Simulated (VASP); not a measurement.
# Na4Li12B in VASP: a series of runs

The runs below take Na4Li12B through single point, with PBE.

Program: VASP 6.6.1. These are calculated values, not measurements. Logs are shortened: lines on timing, memory, paths and dates and some standing lists are left out, and cuts for length are marked.

## 1. The cell of the first run

The cell holds a slab with vacuum, 17 atoms: a = 6.550 Å, b = 10.386 Å, c = 17.406 Å, α = 90.00°, β = 90.00°, γ = 108.38°.

## 2. Single point, PBE

The input, INCAR:

```
PREC = Accurate
ENCUT = 520
EDIFF = 1E-7
ISMEAR = -1
SIGMA = 0.05
LREAL = Auto
LASPH = T
NELM = 100
ALGO = Normal
ISIF = 2
LWAVE = F
LCHARG = F
GGA = PE
NBANDS = 48
```

The input, KPOINTS:

```
regular mesh
0
Gamma
  2 1 1
```

The input, POSCAR:

```
Na4Li12B
1.0
    6.5501640000      0.0000000000      0.0000000000
   -3.2750820000      9.8563510000      0.0000000000
    0.0000000000      0.0000000000     17.4057370000
Na Li B
4 12 1
Direct
    0.0000000000      0.0000000000      0.0574523216
    0.2432202405      0.5916286869      0.0801919505
    0.7250437923      0.1232200436      0.2676646212
    0.7438276865      0.5182445309      0.3499133648
    0.6999900481      0.7925143900      0.1970786988
    0.2170075126      0.7392898244      0.2471369066
    0.5000027480      0.0000000000      0.0574523216
    0.3887976448      0.2776078084      0.1018170044
    0.8888003928      0.2776078084      0.1018170044
    0.6916354644      0.5440553000      0.1055628957
    0.1903432589      0.8989330839      0.3755141193
    0.5832461664      0.7884865302      0.3532858161
    0.2359776778      0.0360884063      0.2190082500
    1.0783831579      0.4578164881      0.2255693051
    0.3897380465      0.3650742552      0.2665270652
    0.2343773287      0.5455771614      0.3712569023
    0.3926622691      0.5977567154      0.2529281007
```

Potentials or basis: VASP PAW PBE potentials, release 64 (Na_pv, Li_sv, B).

Run with:

```
$ cat potpaw_PBE.64/Na_pv/POTCAR potpaw_PBE.64/Li_sv/POTCAR potpaw_PBE.64/B/POTCAR > POTCAR
$ mpirun -np 1 vasp_std > vasp.out
```

OUTCAR:

```text
PREC = Accurate
   ENCUT = 520
   EDIFF = 1E-7
   ISMEAR = -1
   LREAL = Auto
   LASPH = T
   NELM = 100
   ISIF = 2
   GGA = PE

 ion  position               nearest neighbor table
   1  0.000  0.000  0.057-
   2  0.243  0.592  0.080-
   3  0.725  0.123  0.268-
   4  0.744  0.518  0.350-
   5  0.700  0.793  0.197-
   6  0.217  0.739  0.247-  17 2.14
   7  0.500  0.000  0.057-
   8  0.389  0.278  0.102-
   9  0.889  0.278  0.102-
  10  0.692  0.544  0.106-
  11  0.190  0.899  0.376-
  12  0.583  0.788  0.353-
  13  0.236  0.036  0.219-
  14  0.078  0.458  0.226-  17 2.17
  15  0.390  0.365  0.267-
  16  0.234  0.546  0.371-  17 2.29
  17  0.393  0.598  0.253-   6 2.14  14 2.17  16 2.29

  LATTYP: Found a base centered orthorhombic cell.
 ALAT       =     6.5501640000
 B/A-ratio  =     3.0094974721
 C/A-ratio  =     2.6572978936

  Lattice vectors:

 A1 = (   3.2750820000,  -9.8563510000,   0.0000000000)
 A2 = (   3.2750820000,   9.8563510000,   0.0000000000)
 A3 = (   0.0000000000,   0.0000000000,  17.4057370000)

Analysis of symmetry for initial positions (statically):
=====================================================================
 Subroutine PRICEL returns:
 Original cell was already a primitive cell.

 Routine SETGRP: Setting up the symmetry group for a
 base centered orthorhombic supercell.

 Subroutine GETGRP returns: Found  1 space group operations
 (whereof  1 operations were pure point group operations)
 out of a pool of  8 trial point group operations.

The static configuration has the point symmetry C_1 .

Analysis of symmetry for dynamics (positions and initial velocities):
=====================================================================
 Subroutine PRICEL returns:
 Original cell was already a primitive cell.

 Routine SETGRP: Setting up the symmetry group for a
 base centered orthorhombic supercell.

 Subroutine GETGRP returns: Found  1 space group operations
 (whereof  1 operations were pure point group operations)
 out of a pool of  8 trial point group operations.

The dynamic configuration has the point symmetry C_1 .

 Subroutine INISYM returns: Found  1 space group operations
 (whereof  1 operations are pure point group operations),
 and found     1 'primitive' translations

----------------------------------------------------------------------------------------

                                     Primitive cell

  volume of cell :    1123.7268

  direct lattice vectors                    reciprocal lattice vectors
     6.550164000  0.000000000  0.000000000     0.152667933  0.050728713  0.000000000
    -3.275082000  9.856351000  0.000000000     0.000000000  0.101457426  0.000000000
     0.000000000  0.000000000 17.405737000     0.000000000  0.000000000  0.057452322

  length of vectors
     6.550164000 10.386232096 17.405737000     0.160875418  0.101457426  0.057452322

  position of ions in fractional coordinates (direct lattice)
     0.000000000  0.000000000  0.057452322
     0.243220241  0.591628687  0.080191951
     0.725043792  0.123220044  0.267664621
     0.743827686  0.518244531  0.349913365
     0.699990048  0.792514390  0.197078699
     0.217007513  0.739289824  0.247136907
[... 9 lines left out ...]
     0.234377329  0.545577161  0.371256902
     0.392662269  0.597756715  0.252928101

  ion indices of the primitive-cell ions
   primitive index   ion index
                 1           1
                 2           2
                 3           3
                 4           4
                 5           5
                 6           6
[... 9 lines left out ...]
                16          16
                17          17

----------------------------------------------------------------------------------------

 KPOINTS: regular mesh

Automatic generation of k-mesh.
 Grid dimensions read from file:
 generate k-points for:    2    1    1

 Generating k-lattice:

  Cartesian coordinates                     Fractional coordinates (reciprocal lattice)
     0.076333967  0.025364356  0.000000000     0.500000000  0.000000000  0.000000000
     0.000000000  0.101457426  0.000000000     0.000000000  1.000000000  0.000000000
     0.000000000  0.000000000  0.057452322     0.000000000  0.000000000  1.000000000

  Length of vectors
     0.080437709  0.101457426  0.057452322

  Shift w.r.t. Gamma in fractional coordinates (k-lattice)
     0.000000000  0.000000000  0.000000000

 -----------------------------------------------------------------------------
|                                                                             |
|           W    W    AA    RRRRR   N    N  II  N    N   GGGG   !!!           |
|           W    W   A  A   R    R  NN   N  II  NN   N  G    G  !!!           |
|           W    W  A    A  R    R  N N  N  II  N N  N  G       !!!           |
|           W WW W  AAAAAA  RRRRR   N  N N  II  N  N N  G  GGG   !            |
|           WW  WW  A    A  R   R   N   NN  II  N   NN  G    G                |
|           W    W  A    A  R    R  N    N  II  N    N   GGGG   !!!           |
|                                                                             |
|     Your reciprocal lattice and k-lattice belong to different lattice       |
|     classes:                                                                |
|                                                                             |
|        The reciprocal lattice is base centered orthorhombic,                |
|        whereas your k-lattice is simple monoclinic.                         |
|                                                                             |
|     Results are often still useful ...                                      |
|                                                                             |
 -----------------------------------------------------------------------------

 WARNING: IBZKPT: internal override: KBLOWUP is changed to .FALSE.
      ... skipping the blow-up phase ...

 Subroutine IBZKPT returns following result:
 ===========================================

 Found      2 irreducible k-points:

 Following reciprocal coordinates:
            Coordinates               Weight
  0.000000  0.000000  0.000000      1.000000
  0.500000  0.000000  0.000000      1.000000
   k-points           NKPTS =      2   k-points in BZ     NKDIM =      2   number of bands    NBANDS=     48
   number of dos      NEDOS =    301   number of ions     NIONS =     17
   total plane-waves  NPLWV = 560000
   dimension x,y,z NGX =    50 NGY =   80 NGZ =  140
   dimension x,y,z NGXF=   100 NGYF=  160 NGZF=  280
   ions per type =               4  12   1
   NGX,Y,Z   is equivalent  to a cutoff of  12.69, 12.81, 13.37 a.u.
   NGXF,Y,Z  is equivalent  to a cutoff of  25.38, 25.61, 26.74 a.u.
 SYSTEM =  unknown system
   PREC   = accura    normal or accurate (medium, high low for compatibility)
   ISTART =      0    job   : 0-new  1-cont  2-samecut
   ICHARG =      2    charge: 1-file 2-atom 10-const
   ISPIN  =      1    spin polarized calculation?
   LNONCOLLINEAR =      F non collinear calculations
   LSORBIT =      F    spin-orbit coupling
   LASPH  =      T    aspherical Exc in radial PAW
   ENCUT  =  520.0 eV  38.22 Ry    6.18 a.u.  12.18 19.31 32.36*2*pi/ulx,y,z
   NELM   =    100;   NELMIN=  2; NELMDL= -5     # of ELM steps
   EDIFF  = 0.1E-06   stopping-criterion for ELM
   LREAL  =      T    real-space projection
   EDIFFG = 0.1E-05   stopping-criterion for IOM
   NSW    =      0    number of steps for IOM
   IBRION =     -1    ionic relax: 0-MD 1-quasi-New 2-CG
   NFREE  =      0    steps in history (QN), initial steepest desc. (CG)
   ISIF   =      2    stress and relaxation
   ISYM   =      2    0-nonsym 1-usesym 2-fastsym
   POTIM  = 0.5000    time-step for ionic-motion
   TEBEG  =    0.0;   TEEND  =   0.0 temperature during run
   PSTRESS=    0.0 pullay stress
   NELECT =      67.0000    total number of electrons
   NUPDOWN=      -1.0000    fix difference up-down
   EMIN   =  10.00;   EMAX   =-10.00  energy-range for DOS
   EFERMI =   0.00;   METHOD = LEGACY
   ISMEAR =    -1;   SIGMA  =   0.05  broadening in eV -4-tet -1-fermi 0-gaus
   EFERMI_NEDOS =   21; number of points for ismear=-14 and -15
   IALGO  =     38    algorithm
   IMIX   =      4    mixing-type and parameters
     AMIX     =   0.40;   BMIX     =  1.00
     AMIX_MAG =   1.60;   BMIX_MAG =  1.00
  volume/ion in A,a.u.               =      66.10       446.08
  Fermi-wavevector in a.u.,A,eV,Ry     =   0.639557  1.208588  5.565241  0.409034
  Thomas-Fermi vector in A             =   1.705272
   LORBIT       =      0    0 simple, 1 ext, 2 COOP (PROOUT), +10 PAW based schemes
   GGA     = PE    functional components
   LHFCALC =     F    Hartree Fock is set to
   AEXX    =    0.0000 exact exchange contribution
   IVDW    =     0    specifies the selected vdW correction
   LEPSILON=     F    determine dielectric tensor
   LRPA    =     F    only Hartree local field effects (RPA)
 non-spin polarized calculation
  energy-cutoff  :      520.00
  volume of cell :     1123.73
 maximum number of plane-waves:     30286
 NGX is ok and might be reduce to    50
   NGX = 25   NGY = 39   NGZ = 65

 number of electron      67.0000013 magnetization

 Free energy of the ion-electron system (eV)
  ---------------------------------------------------
  ext. energy  EPLUGINS =         0.00000000
  ---------------------------------------------------
  free energy    TOTEN  =       -28.64947343 eV

  energy without entropy =      -28.58760970  energy(sigma->0) =      -28.61854157

 E-fermi :  -1.5033     XC(G=0):  -3.5525

 val. band max:       -1.5865551013   @ k =   0.0000   0.0000   0.0000
 cond. band min:      -1.4138097104   @ k =   0.5000   0.0000   0.0000
 fundamental gap:      0.1727453909
 Fermi energy:        -1.5032875411

 k-point     1 :       0.0000    0.0000    0.0000
  band No.  band energies     occupation
      1     -49.3922      2.00000
      2     -49.2125      2.00000
      3     -49.0403      2.00000
      4     -48.9610      2.00000
      5     -48.8271      2.00000
      6     -48.6834      2.00000
[... 37 lines left out ...]
     44       0.4848      0.00000
     45       0.6642      0.00000

 k-point     2 :       0.5000    0.0000    0.0000
  band No.  band energies     occupation
      1     -49.3922      2.00000
      2     -49.2125      2.00000
      3     -49.0403      2.00000
      4     -48.9610      2.00000
      5     -48.8271      2.00000
      6     -48.6835      2.00000
[... 37 lines left out ...]
     44       0.3791      0.00000
     45       0.5648      0.00000
 [bands above 45 left out]

------------------------ aborting loop because EDIFF is reached ----------------------------------------

  FORCE on cell =-STRESS in cart. coord.  units (eV):
  Direction    XX          YY          ZZ          XY          YZ          ZX
  --------------------------------------------------------------------------------------
  -------------------------------------------------------------------------------------
  Total       -3.2921449     -2.9475134     -3.6290899     -0.3451424      1.3986499      0.6054813
  in kB       -4.6938454     -4.2024797     -5.1742518     -0.4920941      1.9941547      0.8632777
  external PRESSURE =      -4.6901923 kB  Pullay stress =       0.0000000 kB

 VOLUME and BASIS-vectors are now :
 -----------------------------------------------------------------------------
  energy-cutoff  :      520.00
  volume of cell :     1123.73
      direct lattice vectors                 reciprocal lattice vectors
     6.550164000  0.000000000  0.000000000     0.152667933  0.050728713  0.000000000
    -3.275082000  9.856351000  0.000000000     0.000000000  0.101457426  0.000000000
     0.000000000  0.000000000 17.405737000     0.000000000  0.000000000  0.057452322

 POSITION                                       TOTAL-FORCE (eV/Angst)
 -----------------------------------------------------------------------------------
      0.00000      0.00000      1.00000        -0.035494     -0.229388     -0.073312
     -0.34450      5.83130      1.39580         0.005902      0.198797      0.100831
      4.34560      1.21450      4.65890         0.145951      0.047588      0.075866
      3.17490      5.10800      6.09050         0.010019      0.317758     -0.183641
      1.98950      7.81130      3.43030        -0.105691     -0.181935      0.138186
     -0.99980      7.28670      4.30160        -0.377742      0.202021     -0.169413
[... 9 lines left out ...]
     -0.25160      5.37740      6.46200         0.146863      0.049556     -0.206211
      0.61430      5.89170      4.40240         0.796856      0.005388      0.419748
 -----------------------------------------------------------------------------------
    total drift:                               -0.010439      0.008105     -0.007375

  FREE ENERGIE OF THE ION-ELECTRON SYSTEM (eV)
  ---------------------------------------------------
  free  energy   TOTEN  =       -28.6494734289 eV

  energy  without entropy=      -28.5876097024  energy(sigma->0) =      -28.61854157
```

It took 5.3 min on 1 thread of Intel Xeon Platinum 8488C (Sapphire Rapids), shared host; peak memory 1 GiB.

What came out:

- Free energy: -28.6495 eV
- Largest force: 0.901 eV/Å
- Band gap on the k mesh: zero (an odd number of electrons rules out a gap without spin polarisation)

Forces on the atoms (eV/Å):
```
Na  -0.035 -0.229 -0.073
Na   0.006  0.199  0.101
Na   0.146  0.048  0.076
Na   0.010  0.318 -0.184
Li  -0.106 -0.182  0.138
Li  -0.378  0.202 -0.169
Li   0.001 -0.040  0.246
Li   0.036 -0.092  0.024
Li  -0.148 -0.056 -0.012
Li   0.169  0.057  0.472
Li  -0.141  0.030  0.037
Li   0.060 -0.094 -0.332
Li  -0.144 -0.011 -0.116
Li  -0.497 -0.227 -0.106
Li   0.077  0.022 -0.315
Li   0.147  0.050 -0.206
B    0.797  0.005  0.420
```

Levels at points of the mesh, in eV from the Fermi level:
```
           k point  band 31  band 32  band 33  band 34  band 35  band 36
(0.00, 0.00, 0.00)    -0.72    -0.55    -0.08     0.15     0.29     0.41
(0.50, 0.00, 0.00)    -0.60    -0.56    -0.42    -0.16     0.09     0.43
```

Caveat: the k points lie up to 0.64 Å⁻¹ apart, too coarse for converged energies and pressures of a metal; the cutoff is under 1.25 times the usual one of these potentials, so pressure, stress and relaxed cells hold a basis-set (Pulay) error; there is no dipole correction, which matters where the two faces differ.

## 3. Single point, PBE

The input, INCAR:

```
PREC = Accurate ; ENCUT = 520
EDIFF = 1E-6 ; ISMEAR = -1
SIGMA = 0.05 ; LREAL = Auto
LASPH = True ; NELM = 80
ALGO = Normal ; ISIF = 2
LWAVE = False ; LCHARG = False
GGA = PE ; NBANDS = 48
```

KPOINTS is that of step 2.

The input, POSCAR:

```
Na4Li12B
1.0
    6.5501640000      0.0000000000      0.0000000000
   -3.2750820000      9.8563510000      0.0000000000
    0.0000000000      0.0000000000     17.4057370000
Na Li B
4 12 1
Direct
    0.0000000000      0.0000000000      0.0574523216
    0.2714276955      0.6305173182      0.0759634596
    0.8226971823      0.1284552468      0.3129370506
    0.7865142688      0.5403521039      0.3704640602
    0.6061018873      0.7394217191      0.2417363884
    0.1432391588      0.6552019099      0.2486076861
    0.5000027480      0.0000000000      0.0574523216
    0.3887976448      0.2776078084      0.1018170044
    0.8888003928      0.2776078084      0.1018170044
    0.7053499932      0.5377142109      0.2141248026
    0.0637393450      0.9384507512      0.3779673334
    0.4991150118      0.7858689286      0.3966278475
    0.2549188101      0.0070715826      0.1944358920
    1.0283818386      0.4112170924      0.2452294896
    0.3792478628      0.3180487383      0.2450169160
    0.2574034177      0.4563960841      0.3491894655
    0.3394674961      0.5207099463      0.2217717067
```

Potentials or basis: VASP PAW PBE potentials, release 64 (Na_pv, Li_sv, B).

Run with:

```
$ cat potpaw_PBE.64/Na_pv/POTCAR potpaw_PBE.64/Li_sv/POTCAR potpaw_PBE.64/B/POTCAR > POTCAR
$ mpirun -np 1 vasp_std > vasp.out
```

It took 5.1 min on 1 thread of Intel Xeon Platinum 8488C (Sapphire Rapids), shared host; peak memory 1.1 GiB.

Results (log left out):

```yaml
Free_energy: -27.9945 eV
Largest_force: 1.447 eV/Å
Band_gap_on_the_k_mesh: zero (an odd number of electrons rules out a gap without spin polarisation)
```

Forces on the atoms (eV/Å):
```
Na  -0.166 -0.255 -0.198
Na   0.106 -0.039  0.338
Na  -0.269 -0.043 -0.144
Na   0.049  0.042  0.382
Li  -0.200  0.362 -0.079
Li   0.048  0.822  0.179
Li   0.050  0.078  0.042
Li   0.027  0.251 -0.223
Li  -0.080  0.017  0.230
Li  -0.013 -0.431 -0.722
Li   0.136 -0.261 -0.182
Li  -0.090  0.076 -0.069
Li   0.114 -0.098  0.383
Li  -0.924 -0.970 -0.548
Li   0.226 -0.387  0.241
Li   0.215  0.452  0.342
B    0.771  0.383  0.027
```

Levels at points of the mesh, in eV from the Fermi level:
```
           k point  band 29  band 30  band 31  band 32  band 33  band 34  band 35  band 36  band 37  band 38
(0.00, 0.00, 0.00)    -1.01    -0.88    -0.78    -0.29    -0.10     0.09     0.50     0.56     0.83     0.95
(0.50, 0.00, 0.00)    -1.29    -0.93    -0.66    -0.37    -0.27    -0.16     0.20     0.54     0.61     0.88
```

Caveat: the k points lie up to 0.64 Å⁻¹ apart, too coarse for converged energies and pressures of a metal; the cutoff is under 1.25 times the usual one of these potentials, so pressure, stress and relaxed cells hold a basis-set (Pulay) error; there is no dipole correction, which matters where the two faces differ.

[end of part 1 of 3]

The gap in the log of VASP goes by the Fermi energy; the results here count the filled bands.